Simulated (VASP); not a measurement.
# Ac (Fm-3m) in VASP: settings compared, part 2 of 2

VASP 6.6.1. Earlier steps stand in the parts before.

## 4. Single point, PBEsol

This run uses another cell than the first one, of 37.45 Å³/atom.

INCAR

```
SYSTEM = Ac
PREC = Accurate ; ENCUT = 500
EDIFF = 1E-6 ; ISMEAR = -1
SIGMA = 0.05 ; LREAL = .False.
LASPH = .True. ; NELM = 200
ALGO = Normal ; ISIF = 2
LWAVE = .False. ; LCHARG = .False.
GGA = PS ; NBANDS = 12
GGA_COMPAT = .False. ; LMAXMIX = 6
```

KPOINTS

```
Automatic mesh
0
Gamma
  9 9 9
  0 0 0
```

POSCAR

```
Ac
1.0
    0.0000000000      2.6555000000      2.6555000000
    2.6555000000      0.0000000000      2.6555000000
    2.6555000000      2.6555000000      0.0000000000
Ac
1
Direct
    0.0000000000      0.0000000000      0.0000000000
```

Potentials or basis: VASP PAW PBE potentials, release 64 (Ac).

On the command line:

```console
> cat potpaw_PBE.64/Ac/POTCAR > POTCAR
> mpirun -np 1 vasp_std > vasp.out
```

OUTCAR:

```text
SYSTEM = Ac
   PREC = Accurate
   ENCUT = 500
   EDIFF = 1E-6
   ISMEAR = -1
   LREAL = .False.
   LASPH = .True.
   NELM = 200
   ISIF = 2
   GGA = PS

 ion  position               nearest neighbor table
   1  0.000  0.000  0.000-

  LATTYP: Found a face centered cubic cell.
 ALAT       =     5.3110000000

  Lattice vectors:

 A1 = (   0.0000000000,   2.6555000000,   2.6555000000)
 A2 = (   2.6555000000,   0.0000000000,   2.6555000000)
 A3 = (   2.6555000000,   2.6555000000,   0.0000000000)

Analysis of symmetry for initial positions (statically):
=====================================================================
 Subroutine PRICEL returns:
 Original cell was already a primitive cell.

 Routine SETGRP: Setting up the symmetry group for a
 face centered cubic supercell.

 Subroutine GETGRP returns: Found 48 space group operations
 (whereof 48 operations were pure point group operations)
 out of a pool of 48 trial point group operations.

The static configuration has the point symmetry O_h .

Analysis of symmetry for dynamics (positions and initial velocities):
=====================================================================
 Subroutine PRICEL returns:
 Original cell was already a primitive cell.

 Routine SETGRP: Setting up the symmetry group for a
 face centered cubic supercell.

 Subroutine GETGRP returns: Found 48 space group operations
 (whereof 48 operations were pure point group operations)
 out of a pool of 48 trial point group operations.

The dynamic configuration has the point symmetry O_h .

 Subroutine INISYM returns: Found 48 space group operations
 (whereof 48 operations are pure point group operations),
 and found     1 'primitive' translations

----------------------------------------------------------------------------------------

                                     Primitive cell

[... 112 lines left out ...]
   LORBIT       =      0    0 simple, 1 ext, 2 COOP (PROOUT), +10 PAW based schemes
   GGA     = PS    functional components
   LHFCALC =     F    Hartree Fock is set to
   AEXX    =    0.0000 exact exchange contribution
   IVDW    =     0    specifies the selected vdW correction
   LEPSILON=     F    determine dielectric tensor
   LRPA    =     F    only Hartree local field effects (RPA)
 non-spin polarized calculation
  energy-cutoff  :      500.00
  volume of cell :       37.45
 maximum number of plane-waves:       959
   NGX = 13   NGY = 13   NGZ = 13

 number of electron      11.0000001 magnetization

 Free energy of the ion-electron system (eV)
  ---------------------------------------------------
  ext. energy  EPLUGINS =         0.00000000
  ---------------------------------------------------
  free energy    TOTEN  =        -4.44056694 eV

  energy without entropy =       -4.42748946  energy(sigma->0) =       -4.43402820

 E-fermi :   7.5239     XC(G=0): -10.2897

 val. band max:        7.4176167657   @ k =  -0.4444   0.2222   0.1111
 cond. band min:       7.5507359560   @ k =  -0.3333   0.3333   0.1111
 fundamental gap:      0.1331191903
 Fermi energy:         7.5238521674

 k-point     1 :       0.0000    0.0000    0.0000
  band No.  band energies     occupation
      1     -27.7942      2.00000
      2      -6.5348      2.00000
      3      -6.5348      2.00000
      4      -6.5348      2.00000
      5       3.2303      2.00000
      6       9.2123      0.00000
      7       9.2123      0.00000
      8       9.2123      0.00000
      9       9.9889      0.00000
     10      11.7186      0.00000
     11      11.7186      0.00000
     12      11.7186      0.00000
[... 331 lines left out ...]
 k-point    24 :       0.4444    0.4444    0.0000
  band No.  band energies     occupation
      1     -27.5386      2.00000
      2      -8.5106      2.00000
      3      -7.3035      2.00000
      4      -7.3035      2.00000
      5       5.0870      2.00000
      6       5.8445      2.00000
      7      11.2234      0.00000
      8      11.9099      0.00000
      9      11.9099      0.00000
     10      12.3571      0.00000
     11      13.4718      0.00000
     12      13.4778      0.00000

 [... further k-points ...]

------------------------ aborting loop because EDIFF is reached ----------------------------------------

  FORCE on cell =-STRESS in cart. coord.  units (eV):
  Direction    XX          YY          ZZ          XY          YZ          ZX
  --------------------------------------------------------------------------------------
  -------------------------------------------------------------------------------------
  Total        0.9126901      0.9126901      0.9126901      0.0000000      0.0000000      0.0000000
  in kB       39.0449605     39.0449605     39.0449605      0.0000000      0.0000000      0.0000000
  external PRESSURE =      39.0449605 kB  Pullay stress =       0.0000000 kB

 VOLUME and BASIS-vectors are now :
 -----------------------------------------------------------------------------
  energy-cutoff  :      500.00
  volume of cell :       37.45
      direct lattice vectors                 reciprocal lattice vectors
     0.000000000  2.655500000  2.655500000    -0.188288458  0.188288458  0.188288458
     2.655500000  0.000000000  2.655500000     0.188288458 -0.188288458  0.188288458
     2.655500000  2.655500000  0.000000000     0.188288458  0.188288458 -0.188288458

 POSITION                                       TOTAL-FORCE (eV/Angst)
 -----------------------------------------------------------------------------------
      0.00000      0.00000      0.00000        -0.000000     -0.000000      0.000000
 -----------------------------------------------------------------------------------
    total drift:                                0.000000      0.000000      0.000000

  FREE ENERGIE OF THE ION-ELECTRON SYSTEM (eV)
  ---------------------------------------------------
  free  energy   TOTEN  =        -4.4405669422 eV

  energy  without entropy=       -4.4274894577  energy(sigma->0) =       -4.43402820
```

OSZICAR:

```text
N       E                     dE             d eps       ncg     rms          rms(c)
DAV:   1     0.867518469579E+02    0.86752E+02   -0.42531E+03   840   0.780E+02
DAV:   2     0.243134393240E+01   -0.84321E+02   -0.81962E+02   940   0.203E+02
DAV:   3    -0.425061981391E+01   -0.66820E+01   -0.65275E+01  1388   0.610E+01
DAV:   4    -0.449337550619E+01   -0.24276E+00   -0.24212E+00  1332   0.105E+01
DAV:   5    -0.450186329235E+01   -0.84878E-02   -0.84814E-02  1260   0.158E+00    0.822E+00
DAV:   6    -0.446151982337E+01    0.40343E-01   -0.37050E-02  1388   0.106E+00    0.492E+00
DAV:   7    -0.444065969707E+01    0.20860E-01   -0.49751E-02  1308   0.116E+00    0.275E-01
DAV:   8    -0.444054981361E+01    0.10988E-03   -0.30634E-03  1168   0.411E-01    0.228E-02
DAV:   9    -0.444056987877E+01   -0.20065E-04   -0.13815E-04  1400   0.888E-02    0.793E-03
DAV:  10    -0.444056629809E+01    0.35807E-05   -0.18178E-05  1372   0.258E-02    0.524E-03
DAV:  11    -0.444056694219E+01   -0.64410E-06   -0.15400E-06  1056   0.863E-03
   1 F= -.44405669E+01 E0= -.44340282E+01  d E =-.130775E-01
```

stdout:

```text
POSCAR found type information on POSCAR Ac
 POSCAR found :  1 types and       1 ions
 scaLAPACK will be used
 -----------------------------------------------------------------------------
|                                                                             |
|                                                                             |
|     You enforced a specific xc type in the INCAR file but a different       |
|     I HOPE YOU KNOW WHAT YOU ARE DOING!                                     |
|                                                                             |
 -----------------------------------------------------------------------------

 LDA part: xc-table for (Slater+PW92), standard interpolation
 POSCAR, INCAR and KPOINTS ok, starting setup
 FFT: planning ... GRIDC
 FFT: planning ... GRID_SOFT
 FFT: planning ... GRID
 WAVECAR not read
 entering main loop
```

Run time: 39 s. Hardware: 1 thread of Intel Xeon 8259CL, shared host; peak memory 0.17 GiB.

Results:

```yaml
Free_energy: -4.4406 eV
Pressure: 3.9 GPa
Band_gap_on_the_k_mesh: zero (an odd number of electrons rules out a gap without spin polarisation)
```

Caveat: the cell stands under pressure; the PAW data sets were made with another functional, which shifts forces and pressure a little; spin-orbit coupling is left out, which moves the levels of the heavy elements.

## 5. Overview

```csv
level,potentials or basis,cell,gap on the mesh (eV),pressure (GPa)
PBEsol,"VASP PAW PBE potentials, release 64 (Ac)","a = 3.705 Å, angles 60.0°, 1 atom",none,5.5
LDA,"VASP PAW LDA potentials, release 64 (Ac)","a = 3.705 Å, angles 60.0°, 1 atom",none,4.1
PBEsol,"VASP PAW PBE potentials, release 64 (Ac)","a = 3.755 Å, angles 60.0°, 1 atom",none,3.9
```

Alike in all rows: task single point; no spin polarisation; k mesh 9 × 9 × 9; cutoff (eV) 500; smearing fermi-dirac 0.05 eV.

Caveats: the cell stands under pressure; spin-orbit coupling is left out, which moves the levels of the heavy elements; the PAW data sets were made with another functional, which shifts forces and pressure a little (at least some runs).

Absolute energies hang on the potentials; compare differences alone.

The gap in the log of VASP goes by the Fermi energy; the results here count the filled bands.